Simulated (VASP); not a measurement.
# NaAl3 (R-3m) in VASP: single point with PBE

Aim: the single point of NaAl3 with PBE.

Program: VASP 6.6.1. These are calculated values, not measurements. Logs are shortened: lines on timing, memory, paths and dates and some standing lists are left out, and cuts for length are marked.

### Step 1. The cell of the first run

The structure is trigonal, space group R-3m (No. 166). The conventional cell has a = 6.270 Å, b = 6.270 Å, c = 6.802 Å, α = 90.00°, β = 90.00°, γ = 120.00°. Within 3.8 Å of Na (site symmetry -3m) lie 12 Al at 2.90 to 3.14 Å. Within 3.8 Å of Al (site symmetry 2/m) lie 4 Na at 2.90 to 3.14 Å and 8 Al at 2.90 to 3.14 Å.

### Step 2. Single point, PBE (strained)

The input, INCAR:

```
SYSTEM = NaAl3
PREC     = Accurate       ! precision mode
ENCUT    = 520            ! plane-wave cutoff, eV
EDIFF    = 1E-6           ! SCF threshold, eV
ISMEAR   = 0              ! smearing method
SIGMA    = 0.1            ! smearing width, eV
LREAL    = .False.        ! projectors in reciprocal space
LASPH    = .True.         ! aspherical terms in the spheres
NELM     = 100            ! most SCF steps
ALGO     = Normal         ! electronic algorithm
ISIF     = 2              ! what is computed and relaxed
LWAVE    = .False.        ! write WAVECAR
LCHARG   = .True.         ! write CHGCAR
GGA      = PE             ! functional
LELF     = .True.         ! ELF
LVHAR    = .True.       
NBANDS   = 16             ! bands
```

The input, KPOINTS:

```
regular mesh
0
Gamma
  9 9 9
  0 0 0
```

The input, POSCAR:

```
NaAl3
1.0
    4.2648485158      0.1687862400     -0.1687862400
    0.1687862400      4.2648485158      0.1687862400
   -0.1687862400      0.1687862400      4.2648485158
Na Al
1 3
Direct
    0.0000000000      0.0000000000      0.0000000000
    0.0000000000      0.5000000000      0.5000000000
    0.5000000000      0.0000000000      0.5000000000
    0.5000000000      0.5000000000      0.0000000000
```

Potentials or basis: VASP PAW PBE potentials, release 64 (Na_pv, Al).

The run is started by

```console
cat potpaw_PBE.64/Na_pv/POTCAR potpaw_PBE.64/Al/POTCAR > POTCAR
mpirun -np 1 vasp_std > vasp.out
```

OUTCAR:

```text
SYSTEM = NaAl3
   PREC = Accurate
   ENCUT = 520
   EDIFF = 1E-6
   ISMEAR = 0
   LREAL = .False.
   LASPH = .True.
   NELM = 100
   ISIF = 2
   GGA = PE

 ion  position               nearest neighbor table
   1  0.000  0.000  0.000-   3 2.90   2 2.90   2 2.90   3 2.90   4 2.90   4 2.90
   2  0.000  0.500  0.500-   4 2.90   1 2.90   1 2.90   4 2.90   3 2.90   3 2.90   3 3.14   4 3.14
                             4 3.14   3 3.14
   3  0.500  0.000  0.500-   1 2.90   4 2.90   4 2.90   1 2.90   2 2.90   2 2.90   4 3.14   4 3.14
                             2 3.14   2 3.14
   4  0.500  0.500  0.000-   2 2.90   3 2.90   3 2.90   2 2.90   1 2.90   1 2.90   3 3.14   2 3.14
                             2 3.14   3 3.14

  LATTYP: Found a trigonal (rhomboedric) cell.
 ALAT       =     4.2715232005
 COS(alpha) =    -0.0773437258

  Lattice vectors:

 A1 = (  -0.1687862400,  -4.2648485158,  -0.1687862400)
 A2 = (   4.2648485158,   0.1687862400,  -0.1687862400)
 A3 = (  -0.1687862400,   0.1687862400,   4.2648485158)

Analysis of symmetry for initial positions (statically):
=====================================================================
 Subroutine PRICEL returns:
 Original cell was already a primitive cell.

 Routine SETGRP: Setting up the symmetry group for a
 trigonal (rhombohedral) supercell.

 Subroutine GETGRP returns: Found 12 space group operations
 (whereof 12 operations were pure point group operations)
 out of a pool of 12 trial point group operations.

The static configuration has the point symmetry D_3d.

Analysis of symmetry for dynamics (positions and initial velocities):
=====================================================================
 Subroutine PRICEL returns:
 Original cell was already a primitive cell.

 Routine SETGRP: Setting up the symmetry group for a
 trigonal (rhombohedral) supercell.

 Subroutine GETGRP returns: Found 12 space group operations
 (whereof 12 operations were pure point group operations)
 out of a pool of 12 trial point group operations.

The dynamic configuration has the point symmetry D_3d.

 Subroutine INISYM returns: Found 12 space group operations
 (whereof 12 operations are pure point group operations),
 and found     1 'primitive' translations

----------------------------------------------------------------------------------------

                                     Primitive cell

  volume of cell :      77.1989

  direct lattice vectors                    reciprocal lattice vectors
[... 90 lines left out ...]
   NELM   =    100;   NELMIN=  2; NELMDL= -5     # of ELM steps
   EDIFF  = 0.1E-05   stopping-criterion for ELM
   LREAL  =      F    real-space projection
   EDIFFG = 0.1E-04   stopping-criterion for IOM
   NSW    =      0    number of steps for IOM
   IBRION =     -1    ionic relax: 0-MD 1-quasi-New 2-CG
   NFREE  =      0    steps in history (QN), initial steepest desc. (CG)
   ISIF   =      2    stress and relaxation
   ISYM   =      2    0-nonsym 1-usesym 2-fastsym
   POTIM  = 0.5000    time-step for ionic-motion
   TEBEG  =    0.0;   TEEND  =   0.0 temperature during run
   PSTRESS=    0.0 pullay stress
   NELECT =      16.0000    total number of electrons
   NUPDOWN=      -1.0000    fix difference up-down
   EMIN   =  10.00;   EMAX   =-10.00  energy-range for DOS
   EFERMI =   0.00;   METHOD = LEGACY
   ISMEAR =     0;   SIGMA  =   0.10  broadening in eV -4-tet -1-fermi 0-gaus
   EFERMI_NEDOS =   21; number of points for ismear=-14 and -15
   IALGO  =     38    algorithm
   IMIX   =      4    mixing-type and parameters
     AMIX     =   0.40;   BMIX     =  1.00
     AMIX_MAG =   1.60;   BMIX_MAG =  1.00
  volume/ion in A,a.u.               =      19.30       130.24
  Fermi-wavevector in a.u.,A,eV,Ry     =   0.968823  1.830810 12.770671  0.938618
  Thomas-Fermi vector in A             =   2.098824
   LORBIT       =      0    0 simple, 1 ext, 2 COOP (PROOUT), +10 PAW based schemes
   GGA     = PE    functional components
   LHFCALC =     F    Hartree Fock is set to
   AEXX    =    0.0000 exact exchange contribution
   IVDW    =     0    specifies the selected vdW correction
   LEPSILON=     F    determine dielectric tensor
   LRPA    =     F    only Hartree local field effects (RPA)
 non-spin polarized calculation
 Gauss-broadening in eV      SIGMA  =   0.10
  energy-cutoff  :      520.00
  volume of cell :       77.20
 maximum number of plane-waves:      2099
   NGX = 15   NGY = 15   NGZ = 15

 number of electron      15.9999992 magnetization

 Free energy of the ion-electron system (eV)
  ---------------------------------------------------
  ext. energy  EPLUGINS =         0.00000000
  ---------------------------------------------------
  free energy    TOTEN  =       -11.73248918 eV

  energy without entropy =      -11.72178298  energy(sigma->0) =      -11.72713608

 E-fermi :   5.2760     XC(G=0):  -9.3735

 val. band max:        5.2528667962   @ k =   0.4444   0.1111   0.1111
 cond. band min:       5.2836101558   @ k =   0.2222  -0.3333   0.1111
 fundamental gap:      0.0307433595
 Fermi energy:         5.2760267088

 k-point     1 :       0.0000    0.0000    0.0000
  band No.  band energies     occupation
      1     -18.5724      2.00000
      2     -18.5502      2.00000
      3     -18.5502      2.00000
      4      -3.7683      2.00000
      5       3.6822      2.00000
      6       3.6822      2.00000
[... 433 lines left out ...]
      3     -18.5512      2.00000
      4      -1.0541      2.00000
      5       0.1641      2.00000
      6       0.5593      2.00000
[... 8 lines left out ...]
     15      12.1432      0.00000
     16      12.6389      0.00000

 [... further k-points ...]
[... 5 lines left out ...]
  --------------------------------------------------------------------------------------
  -------------------------------------------------------------------------------------
  Total       -0.0545811     -0.0545811     -0.0545811     -1.1696496     -1.1696496      1.1696496
  in kB       -1.1327702     -1.1327702     -1.1327702    -24.2747700    -24.2747700     24.2747700
  external PRESSURE =      -1.1327702 kB  Pullay stress =       0.0000000 kB

 VOLUME and BASIS-vectors are now :
 -----------------------------------------------------------------------------
  energy-cutoff  :      520.00
  volume of cell :       77.20
      direct lattice vectors                 reciprocal lattice vectors
     4.264848516  0.168786240 -0.168786240     0.235242188 -0.009693613  0.009693613
     0.168786240  4.264848516  0.168786240    -0.009693613  0.235242188 -0.009693613
    -0.168786240  0.168786240  4.264848516     0.009693613 -0.009693613  0.235242188

 POSITION                                       TOTAL-FORCE (eV/Angst)
 -----------------------------------------------------------------------------------
      0.00000      0.00000      0.00000         0.000000     -0.000000      0.000000
      0.00000      2.21682      2.21682        -0.000000      0.000000      0.000000
      2.04803      0.16879      2.04803         0.000000     -0.000000      0.000000
      2.21682      2.21682      0.00000         0.000000      0.000000      0.000000
 -----------------------------------------------------------------------------------
    total drift:                                0.000000      0.000000     -0.000000

  FREE ENERGIE OF THE ION-ELECTRON SYSTEM (eV)
  ---------------------------------------------------
  free  energy   TOTEN  =       -11.7324891776 eV

  energy  without entropy=      -11.7217829812  energy(sigma->0) =      -11.72713608
```

stdout:

```text
POSCAR found type information on POSCAR NaAl
 POSCAR found :  2 types and       4 ions
 scaLAPACK will be used
 LDA part: xc-table for (Slater+PW92), standard interpolation
 POSCAR, INCAR and KPOINTS ok, starting setup
 FFT: planning ... GRIDC
 FFT: planning ... GRID_SOFT
 FFT: planning ... GRID
 WAVECAR not read
 entering main loop
```

Run time: 50 s. Hardware: 1 thread of Intel Xeon Platinum 8488C (Sapphire Rapids), shared host; peak memory 0.22 GiB.

What came out:

| Property | Result |
| --- | --- |
| Free energy | -11.7325 eV |
| Pressure | -0.1 GPa |
| Band gap on the k mesh | zero (bands 8 and 9 overlap by 3.71 eV) |

Caveat: the cell differs from its parent crystal (strained).
